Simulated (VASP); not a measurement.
# InReGe (I4mm) in VASP: single point with PBE

Aim: the single point of InReGe with PBE.

Program: VASP 6.6.1. These are calculated values, not measurements. Logs are shortened: lines on timing, memory, paths and dates and some standing lists are left out, and cuts for length are marked.

### Step 1. The cell of the first run

The structure is tetragonal, space group I4mm (No. 107). Conventional cell: a = 3.360 Å, b = 3.360 Å, c = 8.498 Å, α = 90.00°, β = 90.00°, γ = 90.00°. Within 3.6 Å of In (site symmetry 4mm) lie 5 Re at 2.77 to 2.80 Å and 5 Ge at 2.77 to 2.80 Å and 4 In at 3.36 Å. Within 3.6 Å of Ge (site symmetry 4mm) lie 5 Re at 2.70 to 2.96 Å and 5 In at 2.77 to 2.80 Å and 4 Ge at 3.36 Å. Re (site symmetry 4mm) has 5 Ge at 2.70 to 2.96 Å and 5 In at 2.77 to 2.80 Å and 4 Re at 3.36 Å within 3.6 Å.

### Step 2. Single point, PBE

The input, INCAR:

```
PREC = Accurate ; ENCUT = 520
EDIFF = 1E-6 ; ISMEAR = 0
SIGMA = 0.1 ; LREAL = F
LASPH = T ; NELM = 100
ALGO = Normal ; ISIF = 2
LWAVE = F ; LCHARG = T
GGA = PE ; LELF = T
LVHAR = T ; NBANDS = 24
```

The input, KPOINTS:

```
Automatic mesh
0
Gamma
  8 8 8
```

The input, POSCAR:

```
InReGe
1.0
   -1.6800476423      1.6800476423      4.2491875291
    1.6800476423     -1.6800476423      4.2491875291
    1.6800476423      1.6800476423     -4.2491875291
In Ge Re
1 1 1
Direct
    0.6669094407      0.6669094407      0.0000000000
    0.3406931559      0.3406931559      0.0000000000
    0.9923974134      0.9923974134      0.0000000000
```

Potentials or basis: VASP PAW PBE potentials, release 64 (In_d, Ge_d, Re).

The run is started by

```
> cat potpaw_PBE.64/In_d/POTCAR potpaw_PBE.64/Ge_d/POTCAR potpaw_PBE.64/Re/POTCAR > POTCAR
> mpirun -np 1 vasp_std > vasp.out
```

OUTCAR:

```text
PREC = Accurate
   ENCUT = 520
   EDIFF = 1E-6
   ISMEAR = 0
   LREAL = F
   LASPH = T
   NELM = 100
   ISIF = 2
   GGA = PE

 ion  position               nearest neighbor table
   1  0.667  0.667  0.000-   3 2.77   2 2.77   2 2.80   2 2.80   2 2.80   2 2.80   3 2.80   3 2.80
                             3 2.80   3 2.80
   2  0.341  0.341  0.000-   3 2.70   3 2.70   3 2.70   3 2.70   1 2.77   1 2.80   1 2.80   1 2.80
                             1 2.80   3 2.96
   3  0.992  0.992  0.000-   2 2.70   2 2.70   2 2.70   2 2.70   1 2.77   1 2.80   1 2.80   1 2.80
                             1 2.80   2 2.96

  LATTYP: Found a body centered tetragonal cell.
 ALAT       =     3.3600952846
 C/A-ratio  =     2.5292065666

  Lattice vectors:

 A1 = (  -1.6800476423,   1.6800476423,   4.2491875291)
 A2 = (   1.6800476423,  -1.6800476423,   4.2491875291)
 A3 = (   1.6800476423,   1.6800476423,  -4.2491875291)

Analysis of symmetry for initial positions (statically):
=====================================================================
 Subroutine PRICEL returns:
 Original cell was already a primitive cell.

 Routine SETGRP: Setting up the symmetry group for a
 body centered tetragonal supercell.

 Subroutine GETGRP returns: Found  8 space group operations
 (whereof  8 operations were pure point group operations)
 out of a pool of 16 trial point group operations.

The static configuration has the point symmetry C_4v.

Analysis of symmetry for dynamics (positions and initial velocities):
=====================================================================
 Subroutine PRICEL returns:
 Original cell was already a primitive cell.

 Routine SETGRP: Setting up the symmetry group for a
 body centered tetragonal supercell.

 Subroutine GETGRP returns: Found  8 space group operations
 (whereof  8 operations were pure point group operations)
 out of a pool of 16 trial point group operations.

The dynamic configuration has the point symmetry C_4v.

 Subroutine INISYM returns: Found  8 space group operations
 (whereof  8 operations are pure point group operations),
 and found     1 'primitive' translations

----------------------------------------------------------------------------------------

                                     Primitive cell

  volume of cell :      47.9743

  direct lattice vectors                    reciprocal lattice vectors
    -1.680047642  1.680047642  4.249187529     0.000000000  0.297610608  0.117669554
     1.680047642 -1.680047642  4.249187529     0.297610608  0.000000000  0.117669554
     1.680047642  1.680047642 -4.249187529     0.297610608  0.297610608  0.000000000

  length of vectors
     4.868337993  4.868337993  4.868337993     0.320028433  0.320028433  0.420884958

  position of ions in fractional coordinates (direct lattice)
     0.666909441  0.666909441  0.000000000
     0.340693156  0.340693156  0.000000000
     0.992397413  0.992397413  0.000000000

  ion indices of the primitive-cell ions
   primitive index   ion index
                 1           1
                 2           2
                 3           3

----------------------------------------------------------------------------------------

 KPOINTS: Automatic mesh

Automatic generation of k-mesh.
 Grid dimensions read from file:
 generate k-points for:    8    8    8

 Generating k-lattice:

  Cartesian coordinates                     Fractional coordinates (reciprocal lattice)
     0.000000000  0.037201326  0.014708694     0.125000000  0.000000000  0.000000000
     0.037201326  0.000000000  0.014708694     0.000000000  0.125000000  0.000000000
     0.037201326  0.037201326  0.000000000     0.000000000  0.000000000  0.125000000

  Length of vectors
     0.040003554  0.040003554  0.052610620

  Shift w.r.t. Gamma in fractional coordinates (k-lattice)
     0.000000000  0.000000000  0.000000000

 Subroutine IBZKPT returns following result:
 ===========================================

 Found     59 irreducible k-points:

 Following reciprocal coordinates:
            Coordinates               Weight
  0.000000  0.000000  0.000000      1.000000
  0.125000  0.000000  0.000000      8.000000
  0.250000  0.000000  0.000000      8.000000
  0.375000  0.000000 -0.000000      8.000000
  0.500000  0.000000  0.000000      4.000000
  0.125000  0.125000  0.000000      8.000000
[... 16 lines left out ...]
  0.250000  0.125000  0.125000     16.000000
  0.375000  0.125000  0.125000      8.000000
 [... further k-points ...]
   k-points           NKPTS =     59   k-points in BZ     NKDIM =     59   number of bands    NBANDS=     24
   number of dos      NEDOS =    301   number of ions     NIONS =      3
   total plane-waves  NPLWV =  46656
   dimension x,y,z NGX =    36 NGY =   36 NGZ =   36
   dimension x,y,z NGXF=    72 NGYF=   72 NGZF=   72
   ions per type =               1   1   1
   NGX,Y,Z   is equivalent  to a cutoff of  12.29, 12.29, 12.29 a.u.
   NGXF,Y,Z  is equivalent  to a cutoff of  24.59, 24.59, 24.59 a.u.
 SYSTEM =  unknown system
   PREC   = accura    normal or accurate (medium, high low for compatibility)
   ISTART =      0    job   : 0-new  1-cont  2-samecut
   ICHARG =      2    charge: 1-file 2-atom 10-const
   ISPIN  =      1    spin polarized calculation?
   LNONCOLLINEAR =      F non collinear calculations
   LSORBIT =      F    spin-orbit coupling
   LASPH  =      T    aspherical Exc in radial PAW
   ENCUT  =  520.0 eV  38.22 Ry    6.18 a.u.   9.05  9.05  9.05*2*pi/ulx,y,z
   NELM   =    100;   NELMIN=  2; NELMDL= -5     # of ELM steps
   EDIFF  = 0.1E-05   stopping-criterion for ELM
   LREAL  =      F    real-space projection
   EDIFFG = 0.1E-04   stopping-criterion for IOM
   NSW    =      0    number of steps for IOM
   IBRION =     -1    ionic relax: 0-MD 1-quasi-New 2-CG
   NFREE  =      0    steps in history (QN), initial steepest desc. (CG)
   ISIF   =      2    stress and relaxation
   ISYM   =      2    0-nonsym 1-usesym 2-fastsym
   POTIM  = 0.5000    time-step for ionic-motion
   TEBEG  =    0.0;   TEEND  =   0.0 temperature during run
   PSTRESS=    0.0 pullay stress
   NELECT =      34.0000    total number of electrons
   NUPDOWN=      -1.0000    fix difference up-down
   EMIN   =  10.00;   EMAX   =-10.00  energy-range for DOS
   EFERMI =   0.00;   METHOD = LEGACY
   ISMEAR =     0;   SIGMA  =   0.10  broadening in eV -4-tet -1-fermi 0-gaus
   EFERMI_NEDOS =   21; number of points for ismear=-14 and -15
   IALGO  =     38    algorithm
   IMIX   =      4    mixing-type and parameters
     AMIX     =   0.40;   BMIX     =  1.00
     AMIX_MAG =   1.60;   BMIX_MAG =  1.00
  volume/ion in A,a.u.               =      15.99       107.92
  Fermi-wavevector in a.u.,A,eV,Ry     =   1.459592  2.758229 28.985967  2.130408
  Thomas-Fermi vector in A             =   2.576141
   LORBIT       =      0    0 simple, 1 ext, 2 COOP (PROOUT), +10 PAW based schemes
   GGA     = PE    functional components
   LHFCALC =     F    Hartree Fock is set to
   AEXX    =    0.0000 exact exchange contribution
   IVDW    =     0    specifies the selected vdW correction
   LEPSILON=     F    determine dielectric tensor
   LRPA    =     F    only Hartree local field effects (RPA)
 non-spin polarized calculation
 Gauss-broadening in eV      SIGMA  =   0.10
  energy-cutoff  :      520.00
  volume of cell :       47.97
 maximum number of plane-waves:      1306
   NGX = 19   NGY = 19   NGZ = 19

 number of electron      34.0000000 magnetization

 Free energy of the ion-electron system (eV)
  ---------------------------------------------------
  ext. energy  EPLUGINS =         0.00000000
  ---------------------------------------------------
  free energy    TOTEN  =       -18.38910408 eV

  energy without entropy =      -18.38827663  energy(sigma->0) =      -18.38869035

 E-fermi :   9.9365     XC(G=0): -12.7391

 val. band max:        9.8682631176   @ k =   0.0000   0.0000   0.0000
 cond. band min:       9.9846972188   @ k =  -0.3750   0.3750   0.3750
 fundamental gap:      0.1164341013
 Fermi energy:         9.9364847994

 k-point     1 :       0.0000    0.0000    0.0000
  band No.  band energies     occupation
      1     -14.8429      2.00000
      2     -14.8391      2.00000
      3     -14.8319      2.00000
      4     -14.8319      2.00000
      5     -14.8227      2.00000
      6      -4.8567      2.00000
[... 16 lines left out ...]
     23      16.1964      0.00000
     24      16.1964      0.00000

 k-point     2 :       0.1250    0.0000    0.0000
  band No.  band energies     occupation
      1     -14.8424      2.00000
      2     -14.8346      2.00000
      3     -14.8340      2.00000
      4     -14.8324      2.00000
      5     -14.8240      2.00000
      6      -4.8290      2.00000
[... 16 lines left out ...]
     23      16.6827      0.00000
     24      17.8893      0.00000

 k-point     3 :       0.2500    0.0000    0.0000
  band No.  band energies     occupation
      1     -14.8424      2.00000
      2     -14.8396      2.00000
      3     -14.8337      2.00000
      4     -14.8272      2.00000
      5     -14.8221      2.00000
      6      -4.8032      2.00000
[... 16 lines left out ...]
     23      17.8738      0.00000
     24      19.8867      0.00000
[... 514 lines left out ...]
 k-point    23 :       0.2500    0.1250    0.1250
  band No.  band energies     occupation
      1     -14.8441      2.00000
      2     -14.8391      2.00000
      3     -14.8372      2.00000
      4     -14.8320      2.00000
      5     -14.8011      2.00000
      6      -4.8317      2.00000
[... 16 lines left out ...]
     23      16.4121      0.00000
     24      18.5980      0.00000

 k-point    24 :       0.3750    0.1250    0.1250
  band No.  band energies     occupation
      1     -14.8455      2.00000
      2     -14.8394      2.00000
      3     -14.8386      2.00000
      4     -14.8317      2.00000
      5     -14.7963      2.00000
      6      -4.8498      2.00000
[... 16 lines left out ...]
     23      17.0500      0.00000
     24      18.4964      0.00000

 [... further k-points ...]

------------------------ aborting loop because EDIFF is reached ----------------------------------------

  FORCE on cell =-STRESS in cart. coord.  units (eV):
  Direction    XX          YY          ZZ          XY          YZ          ZX
  --------------------------------------------------------------------------------------
  -------------------------------------------------------------------------------------
  Total        2.6466744      2.6466744      4.6384290      0.0000000      0.0000000      0.0000000
  in kB       88.3897728     88.3897728    154.9074864      0.0000000      0.0000000      0.0000000
  external PRESSURE =     110.5623440 kB  Pullay stress =       0.0000000 kB

 VOLUME and BASIS-vectors are now :
 -----------------------------------------------------------------------------
  energy-cutoff  :      520.00
  volume of cell :       47.97
      direct lattice vectors                 reciprocal lattice vectors
    -1.680047642  1.680047642  4.249187529     0.000000000  0.297610608  0.117669554
     1.680047642 -1.680047642  4.249187529     0.297610608  0.000000000  0.117669554
     1.680047642  1.680047642 -4.249187529     0.297610608  0.297610608  0.000000000

 POSITION                                       TOTAL-FORCE (eV/Angst)
 -----------------------------------------------------------------------------------
      0.00000      0.00000      5.66765         0.000000      0.000000     -0.076860
      0.00000      0.00000      2.89534         0.000000      0.000000      0.782585
      0.00000      0.00000      8.43377        -0.000000     -0.000000     -0.705725
 -----------------------------------------------------------------------------------
    total drift:                                0.000001      0.000001     -0.000071

  FREE ENERGIE OF THE ION-ELECTRON SYSTEM (eV)
  ---------------------------------------------------
  free  energy   TOTEN  =       -18.3891040764 eV

  energy  without entropy=      -18.3882766315  energy(sigma->0) =      -18.38869035
```

Run time: 2 min. Hardware: 1 thread of Intel Xeon Platinum 8488C (Sapphire Rapids), shared host; peak memory 0.25 GiB.

Results:

```yaml
Free_energy: -18.3891 eV
Pressure: 11.1 GPa
Largest_force: 0.783 eV/Å
Band_gap_on_the_k_mesh: 0.12 eV (least direct gap 0.59 eV)
```

Forces on the atoms (eV/Å):
```
In   0.000  0.000 -0.077
Ge   0.000  0.000  0.783
Re   0.000  0.000 -0.706
```

Caveat: the stress differs along the axes, from 9 to 15 GPa; spin-orbit coupling is left out, which moves the levels of the heavy elements.
